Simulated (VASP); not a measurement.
# TiSb2 (I4/mcm) in VASP: notebook

Runs on TiSb2. Level: r2SCAN. Tasks: single point, relaxation of shape and atoms at fixed volume.

Everything below comes from runs of VASP 6.6.1. Logs are shortened: lines on timing, memory, paths and dates and some standing lists are left out, and cuts for length are marked.

## (1) The cell of the first run

The structure is tetragonal, space group I4/mcm (No. 140). Conventional cell: a = 6.694 Å, b = 6.694 Å, c = 5.807 Å, α = 90.00°, β = 90.00°, γ = 90.00°. Ti (site symmetry 422) has 2 Ti at 2.90 Å and 8 Sb at 2.93 Å within 3.8 Å. Sb (site symmetry m2m) has 11 Sb at 2.87 to 3.60 Å and 4 Ti at 2.93 Å within 3.8 Å.

## (2) Single point, r2SCAN

POSCAR reads:

```
TiSb2
1.0
   -3.3467918499      3.3467918499      2.9033024877
    3.3467918499     -3.3467918499      2.9033024877
    3.3467918499      3.3467918499     -2.9033024877
Ti Sb
2 4
Direct
    0.2500000000      0.2500000000      0.0000000000
    0.7500000000      0.7500000000      0.0000000000
    0.6517810978      0.1517810978      0.8035621956
    0.1517810978      0.3482189022      0.5000000000
    0.3482189022      0.8482189022      0.1964378044
    0.8482189022      0.6517810978      0.5000000000
```

INCAR.step1 reads:

```
ALGO     = Normal         # electronic algorithm
EDIFF    = 1E-4           # SCF threshold, eV
ENCUT    = 520            # plane-wave cutoff, eV
GGA      = PE             # functional
ISMEAR   = 0              # smearing method
LASPH    = True           # aspherical terms in the spheres
LCHARG   = False          # write CHGCAR
LREAL    = False          # projectors in reciprocal space
LWAVE    = True           # write WAVECAR
NBANDS   = 31             # bands
NELM     = 80             # most SCF steps
PREC     = Accurate       # precision mode
SIGMA    = 0.1            # smearing width, eV
```

INCAR.step2 reads:

```
ALGO     = Normal         # electronic algorithm
EDIFF    = 1E-7           # SCF threshold, eV
ENCUT    = 520            # plane-wave cutoff, eV
ISIF     = 2              # what is computed and relaxed
ISMEAR   = 0              # smearing method
ISTART   = 1            
LASPH    = True           # aspherical terms in the spheres
LCHARG   = True           # write CHGCAR
LELF     = True           # ELF
LMIXTAU  = True         
LREAL    = False          # projectors in reciprocal space
LVHAR    = True         
LWAVE    = False          # write WAVECAR
METAGGA  = R2SCAN         # meta-GGA
NBANDS   = 31             # bands
NELM     = 80             # most SCF steps
PREC     = Accurate       # precision mode
SIGMA    = 0.1            # smearing width, eV
```

KPOINTS reads:

```
k-points
0
Gamma
  8 8 8
```

Potentials or basis: VASP PAW PBE potentials, release 64 (Ti_sv, Sb).

The run is started by

```console
$ cat potpaw_PBE.64/Ti_sv/POTCAR potpaw_PBE.64/Sb/POTCAR > POTCAR
$ cp INCAR.step1 INCAR
$ mpirun -np 1 vasp_std > vasp.out
$ cp INCAR.step2 INCAR
$ mpirun -np 1 vasp_std > vasp.out
```

OUTCAR:

```text
EDIFF = 1E-7
   ENCUT = 520
   ISIF = 2
   ISMEAR = 0
   ISTART = 1
   LASPH = True
   LREAL = False
   METAGGA = R2SCAN
   NELM = 80
   PREC = Accurate

 ion  position               nearest neighbor table
   1  0.250  0.250  0.000-   2 2.90   2 2.90   5 2.93   3 2.93   4 2.93   6 2.93   4 2.93   6 2.93
                             3 2.93   5 2.93
   2  0.750  0.750  0.000-   1 2.90   1 2.90   5 2.93   3 2.93   5 2.93   6 2.93   6 2.93   3 2.93
                             4 2.93   4 2.93
   3  0.652  0.152  0.804-   5 2.87   2 2.93   1 2.93   2 2.93   1 2.93   5 3.45   5 3.45   4 3.54
                             6 3.54   6 3.54   4 3.54   4 3.60   6 3.60   6 3.60   4 3.60
   4  0.152  0.348  0.500-   6 2.87   1 2.93   2 2.93   1 2.93   2 2.93   6 3.45   6 3.45   3 3.54
                             5 3.54   3 3.54   5 3.54   3 3.60   5 3.60   5 3.60   3 3.60
   5  0.348  0.848  0.196-   3 2.87   1 2.93   2 2.93   1 2.93   2 2.93   3 3.45   3 3.45   6 3.54
                             4 3.54   6 3.54   4 3.54   6 3.60   4 3.60   6 3.60   4 3.60
   6  0.848  0.652  0.500-   4 2.87   2 2.93   1 2.93   2 2.93   1 2.93   4 3.45   4 3.45   3 3.54
                             5 3.54   3 3.54   5 3.54   3 3.60   5 3.60   3 3.60   5 3.60

  LATTYP: Found a body centered tetragonal cell.
 ALAT       =     6.6935836998
 C/A-ratio  =     0.8674882150

  Lattice vectors:

 A1 = (  -3.3467918499,   3.3467918499,   2.9033024877)
 A2 = (   3.3467918499,  -3.3467918499,   2.9033024877)
 A3 = (   3.3467918499,   3.3467918499,  -2.9033024877)

Analysis of symmetry for initial positions (statically):
=====================================================================
 Subroutine PRICEL returns:
 Original cell was already a primitive cell.

 Routine SETGRP: Setting up the symmetry group for a
 body centered tetragonal supercell.

 Subroutine GETGRP returns: Found 16 space group operations
 (whereof  8 operations were pure point group operations)
 out of a pool of 16 trial point group operations.

The static configuration has the point symmetry C_4h.
 The point group associated with its full space group is D_4h.

Analysis of symmetry for dynamics (positions and initial velocities):
=====================================================================
 Subroutine PRICEL returns:
 Original cell was already a primitive cell.

 Routine SETGRP: Setting up the symmetry group for a
 body centered tetragonal supercell.

 Subroutine GETGRP returns: Found 16 space group operations
 (whereof  8 operations were pure point group operations)
 out of a pool of 16 trial point group operations.

The dynamic configuration has the point symmetry C_4h.
 The point group associated with its full space group is D_4h.

 Subroutine INISYM returns: Found 16 space group operations
 (whereof  8 operations are pure point group operations),
 and found     1 'primitive' translations

----------------------------------------------------------------------------------------

                                     Primitive cell

  volume of cell :     130.0797

  direct lattice vectors                    reciprocal lattice vectors
    -3.346791850  3.346791850  2.903302488     0.000000000  0.149396802  0.172217674
     3.346791850 -3.346791850  2.903302488     0.149396802  0.000000000  0.172217674
     3.346791850  3.346791850 -2.903302488     0.149396802  0.149396802  0.000000000

  length of vectors
     5.552584687  5.552584687  5.552584687     0.227987569  0.227987569  0.211278984

  position of ions in fractional coordinates (direct lattice)
     0.250000000  0.250000000  0.000000000
     0.750000000  0.750000000  0.000000000
     0.651781098  0.151781098  0.803562196
     0.151781098  0.348218902  0.500000000
     0.348218902  0.848218902  0.196437804
     0.848218902  0.651781098  0.500000000

  ion indices of the primitive-cell ions
   primitive index   ion index
                 1           1
                 2           2
                 3           3
                 4           4
                 5           5
                 6           6

----------------------------------------------------------------------------------------

 KPOINTS: k-points

Automatic generation of k-mesh.
 Grid dimensions read from file:
 generate k-points for:    8    8    8

 Generating k-lattice:

  Cartesian coordinates                     Fractional coordinates (reciprocal lattice)
     0.000000000  0.018674600  0.021527209     0.125000000  0.000000000  0.000000000
     0.018674600  0.000000000  0.021527209     0.000000000  0.125000000  0.000000000
     0.018674600  0.018674600  0.000000000     0.000000000  0.000000000  0.125000000

  Length of vectors
     0.028498446  0.028498446  0.026409873

  Shift w.r.t. Gamma in fractional coordinates (k-lattice)
     0.000000000  0.000000000  0.000000000

 Subroutine IBZKPT returns following result:
 ===========================================

 Found     59 irreducible k-points:

 Following reciprocal coordinates:
            Coordinates               Weight
  0.000000  0.000000  0.000000      1.000000
  0.125000 -0.000000  0.000000      8.000000
  0.250000 -0.000000  0.000000      8.000000
  0.375000 -0.000000  0.000000      8.000000
  0.500000 -0.000000  0.000000      4.000000
  0.125000  0.125000  0.000000      8.000000
[... 16 lines left out ...]
  0.250000  0.125000  0.125000     16.000000
  0.375000  0.125000  0.125000      8.000000
 [... further k-points ...]
   k-points           NKPTS =     59   k-points in BZ     NKDIM =     59   number of bands    NBANDS=     31
   number of dos      NEDOS =    301   number of ions     NIONS =      6
   total plane-waves  NPLWV =  74088
   dimension x,y,z NGX =    42 NGY =   42 NGZ =   42
   dimension x,y,z NGXF=    84 NGYF=   84 NGZF=   84
   ions per type =               2   4
   NGX,Y,Z   is equivalent  to a cutoff of  12.57, 12.57, 12.57 a.u.
   NGXF,Y,Z  is equivalent  to a cutoff of  25.15, 25.15, 25.15 a.u.
 SYSTEM =  unknown system
   PREC   = accura    normal or accurate (medium, high low for compatibility)
   ISTART =      1    job   : 0-new  1-cont  2-samecut
   ICHARG =      0    charge: 1-file 2-atom 10-const
   ISPIN  =      1    spin polarized calculation?
   LNONCOLLINEAR =      F non collinear calculations
   LSORBIT =      F    spin-orbit coupling
   LASPH  =      T    aspherical Exc in radial PAW
   ENCUT  =  520.0 eV  38.22 Ry    6.18 a.u.  10.32 10.32 10.32*2*pi/ulx,y,z
   NELM   =     80;   NELMIN=  2; NELMDL=  0     # of ELM steps
   EDIFF  = 0.1E-06   stopping-criterion for ELM
   LREAL  =      F    real-space projection
   EDIFFG = 0.1E-05   stopping-criterion for IOM
   NSW    =      0    number of steps for IOM
   IBRION =     -1    ionic relax: 0-MD 1-quasi-New 2-CG
   NFREE  =      0    steps in history (QN), initial steepest desc. (CG)
   ISIF   =      2    stress and relaxation
   ISYM   =      2    0-nonsym 1-usesym 2-fastsym
   POTIM  = 0.5000    time-step for ionic-motion
   TEBEG  =    0.0;   TEEND  =   0.0 temperature during run
   PSTRESS=    0.0 pullay stress
   NELECT =      44.0000    total number of electrons
   NUPDOWN=      -1.0000    fix difference up-down
   EMIN   =  10.00;   EMAX   =-10.00  energy-range for DOS
   EFERMI =   0.00;   METHOD = LEGACY
   ISMEAR =     0;   SIGMA  =   0.10  broadening in eV -4-tet -1-fermi 0-gaus
   EFERMI_NEDOS =   21; number of points for ismear=-14 and -15
   IALGO  =     38    algorithm
   IMIX   =      4    mixing-type and parameters
     AMIX     =   0.40;   BMIX     =  1.00
     AMIX_MAG =   1.60;   BMIX_MAG =  1.00
  volume/ion in A,a.u.               =      21.68       146.30
  Fermi-wavevector in a.u.,A,eV,Ry     =   1.140659  2.155533 17.702580  1.301103
  Thomas-Fermi vector in A             =   2.277361
   LORBIT       =      0    0 simple, 1 ext, 2 COOP (PROOUT), +10 PAW based schemes
   METAGGA = R2SCAN    functional components
   LHFCALC =     F    Hartree Fock is set to
   AEXX    =    0.0000 exact exchange contribution
   IVDW    =     0    specifies the selected vdW correction
   LEPSILON=     F    determine dielectric tensor
   LRPA    =     F    only Hartree local field effects (RPA)
 non-spin polarized calculation
 Gauss-broadening in eV      SIGMA  =   0.10
  energy-cutoff  :      520.00
  volume of cell :      130.08
 maximum number of plane-waves:      3555
 NGX is ok and might be reduce to    42
   NGX = 21   NGY = 21   NGZ = 21

 number of electron      43.9999998 magnetization

 Free energy of the ion-electron system (eV)
  ---------------------------------------------------
  ext. energy  EPLUGINS =         0.00000000
  ---------------------------------------------------
  free energy    TOTEN  =      -131.22380310 eV

  energy without entropy =     -131.21738883  energy(sigma->0) =     -131.22059596

 E-fermi :   9.6097     XC(G=0): -11.5766

 val. band max:        9.5428081547   @ k =  -0.2500  -0.3750   0.2500
 cond. band min:       9.6185443808   @ k =   0.3750   0.2500   0.1250
 fundamental gap:      0.0757362261
 Fermi energy:         9.6096728204

 k-point     1 :       0.0000    0.0000    0.0000
  band No.  band energies     occupation
      1     -49.8627      2.00000
      2     -49.8178      2.00000
      3     -25.2106      2.00000
      4     -25.1447      2.00000
      5     -25.1447      2.00000
      6     -25.1006      2.00000
[... 23 lines left out ...]
     30      12.1835      0.00000
     31      13.5102      0.00000

 k-point     2 :       0.1250   -0.0000    0.0000
  band No.  band energies     occupation
      1     -49.8610      2.00000
      2     -49.8195      2.00000
      3     -25.1963      2.00000
      4     -25.1431      2.00000
      5     -25.1430      2.00000
      6     -25.1024      2.00000
[... 23 lines left out ...]
     30      12.1607      0.00000
     31      12.9930      0.00000

 k-point     3 :       0.2500   -0.0000    0.0000
  band No.  band energies     occupation
      1     -49.8561      2.00000
      2     -49.8244      2.00000
      3     -25.1553      2.00000
      4     -25.1384      2.00000
      5     -25.1384      2.00000
      6     -25.1073      2.00000
[... 703 lines left out ...]
     30      12.1614      0.00000
     31      12.4200      0.00000

 k-point    24 :       0.3750    0.1250    0.1250
  band No.  band energies     occupation
      1     -49.8403      2.00000
      2     -49.8403      2.00000
      3     -25.1245      2.00000
      4     -25.1245      2.00000
      5     -25.1216      2.00000
      6     -25.1215      2.00000
[... 23 lines left out ...]
     30      11.9924      0.00000
     31      12.6155      0.00000

 [... further k-points ...]

------------------------ aborting loop because EDIFF is reached ----------------------------------------

  FORCE on cell =-STRESS in cart. coord.  units (eV):
  Direction    XX          YY          ZZ          XY          YZ          ZX
  --------------------------------------------------------------------------------------
  -------------------------------------------------------------------------------------
  Total        0.2002885      0.2002885      0.0962884      0.0000000      0.0000000      0.0000000
  in kB        2.4669303      2.4669303      1.1859731      0.0000000      0.0000000      0.0000000
  external PRESSURE =       2.0399445 kB  Pullay stress =       0.0000000 kB

 VOLUME and BASIS-vectors are now :
 -----------------------------------------------------------------------------
  energy-cutoff  :      520.00
  volume of cell :      130.08
      direct lattice vectors                 reciprocal lattice vectors
    -3.346791850  3.346791850  2.903302488     0.000000000  0.149396802  0.172217674
     3.346791850 -3.346791850  2.903302488     0.149396802  0.000000000  0.172217674
     3.346791850  3.346791850 -2.903302488     0.149396802  0.149396802  0.000000000

 POSITION                                       TOTAL-FORCE (eV/Angst)
 -----------------------------------------------------------------------------------
      0.00000      0.00000      1.45165         0.000000      0.000000      0.000000
      0.00000      0.00000      4.35495         0.000000      0.000000      0.000000
      1.01596      4.36275     -0.00000         0.008713      0.008713     -0.000000
      2.33083      1.01596      0.00000        -0.008713      0.008713     -0.000000
      2.33083     -1.01596      2.90330        -0.008713     -0.008713      0.000000
      1.01596      2.33083      2.90330         0.008713     -0.008713     -0.000000
 -----------------------------------------------------------------------------------
    total drift:                               -0.000000      0.000000     -0.000000

  FREE ENERGIE OF THE ION-ELECTRON SYSTEM (eV)
  ---------------------------------------------------
  free  energy   TOTEN  =      -131.2238030955 eV

  energy  without entropy=     -131.2173888252  energy(sigma->0) =     -131.22059596
```

It took 34 min on 1 thread of Intel Xeon 8259CL, shared host; peak memory 0.42 GiB.

What came out:

| Quantity | Value |
| --- | --- |
| Free energy | -131.2238 eV |
| Pressure | 0.2 GPa |
| Largest force | 0.012 eV/Å |
| Band gap on the k mesh | zero (bands 22 and 23 overlap by 0.56 eV) |

Forces in eV/Å, atoms in the order of the input:
```
Ti   0.000  0.000  0.000
Ti   0.000  0.000  0.000
Sb   0.009  0.009  0.000
Sb  -0.009  0.009  0.000
Sb  -0.009 -0.009  0.000
Sb   0.009 -0.009  0.000
```

Caveat: the PAW data sets were made with another functional, which shifts forces and pressure a little; spin-orbit coupling is left out, which moves the levels of the heavy elements.

## (3) Relaxation of shape and atoms at fixed volume, r2SCAN (19.08 Å³/atom)

This run uses another cell than the first one, of 19.08 Å³/atom.

POSCAR reads:

```
TiSb2
1.0
   -3.2209667901      3.2209667901      2.7584166821
    3.2209667901     -3.2209667901      2.7584166821
    3.2209667901      3.2209667901     -2.7584166821
Ti Sb
2 4
Direct
    0.2500000000      0.2500000000      0.0000000000
    0.7500000000      0.7500000000      0.0000000000
    0.6524194311      0.1524194311      0.8048388622
    0.1524194311      0.3475805689      0.5000000000
    0.3475805689      0.8475805689      0.1951611378
    0.8475805689      0.6524194311      0.5000000000
```

INCAR.step1 reads:

```
  ALGO = Normal
  EDIFF = 1E-4
  ENCUT = 600
  GGA = PE
  ISMEAR = 0
  KPAR = 4
  LASPH = True
  LCHARG = False
  LREAL = False
  LWAVE = True
  NELM = 80
  PREC = Accurate
  SIGMA = 0.1
```

INCAR.step2 reads:

```
  ALGO = Normal
  EDIFF = 1E-6
  EDIFFG = -0.01
  ENCUT = 600
  IBRION = 2
  ISIF = 4
  ISMEAR = 0
  ISTART = 1
  KPAR = 4
  LASPH = True
  LCHARG = False
  LMIXTAU = True
  LREAL = False
  LWAVE = False
  METAGGA = R2SCAN
  NELM = 80
  NSW = 50
  PREC = Accurate
  SIGMA = 0.1
```

KPOINTS is that of step 2.

Potentials or basis: VASP PAW PBE potentials, release 64 (Ti_sv, Sb).

The run is started by

```console
$ cat potpaw_PBE.64/Ti_sv/POTCAR potpaw_PBE.64/Sb/POTCAR > POTCAR
$ cp INCAR.step1 INCAR
$ mpirun -np 4 vasp_std > vasp.out
$ cp INCAR.step2 INCAR
$ mpirun -np 4 vasp_std > vasp.out
```

Run time: 8.8 min. Hardware: 4 MPI ranks of AMD EPYC 7R43 (Zen 3), shared host; peak memory 0.46 GiB.

The run converged. Its results:

```yaml
Free_energy: -130.5107 eV
Energy_gained_by_relaxing: 0.3 meV/atom
Ionic_steps: 2
Pressure_after_relaxing: 16.2 GPa
Largest_force_after_relaxing: 0.004 eV/Å
Band_gap_on_the_k_mesh: zero (bands 22 and 23 overlap by 0.65 eV)
```

Forces in eV/Å, atoms in the order of the input:
```
Ti   0.000  0.000  0.000
Ti   0.000  0.000  0.000
Sb  -0.003 -0.003  0.000
Sb   0.003 -0.003  0.000
Sb   0.003  0.003  0.000
Sb  -0.003  0.003  0.000
```

Stress tensor (GPa, compression positive):
```
16.22  0.00  0.00
 0.00 16.22  0.00
 0.00  0.00 16.09
```

Step by step:
| step | energy change (eV) | largest force (eV/Å) | pressure (GPa) | volume (Å³) |
| --- | --- | --- | --- | --- |
| 1 | 0.0000 | 0.0792 | 16.28 | 114.47 |
| 2 | -0.0019 | 0.0040 | 16.18 | 114.47 |

Final structure:
```xyz
6
Lattice="-3.2267 3.2267 2.7486 3.2267 -3.2267 2.7486 3.2267 3.2267 -2.7486" Properties=species:S:1:pos:R:3 pbc="T T T"
Ti    3.2267    3.2267   -1.3743
Ti    3.2267    3.2267    1.3743
Sb    0.9863    4.2130    0.0000
Sb    2.2404    0.9863    0.0000
Sb    2.2404   -0.9863    2.7486
Sb    0.9863    2.2404    2.7486
```

Levels at points of the mesh, in eV from the Fermi level:
| k point | band 20 | band 21 | band 22 | band 23 | band 24 | band 25 |
| --- | --- | --- | --- | --- | --- | --- |
| (0.00, 0.00, 0.00) | -2.77 | -2.15 | -1.25 | 0.48 | 1.00 | 1.97 |
| (0.50, 0.00, 0.00) | -1.47 | -0.73 | -0.73 | 0.64 | 0.64 | 1.10 |
| (0.50, 0.50, 0.00) | -2.17 | -1.04 | -0.88 | 0.65 | 0.85 | 1.41 |
| (0.50, 0.50, 0.50) | -0.76 | -0.62 | 0.62 | 0.62 | 0.73 | 0.89 |

Caveat: the PAW data sets were made with another functional, which shifts forces and pressure a little; spin-orbit coupling is left out, which moves the levels of the heavy elements.

The gap in the log of VASP goes by the Fermi energy; the results here count the filled bands.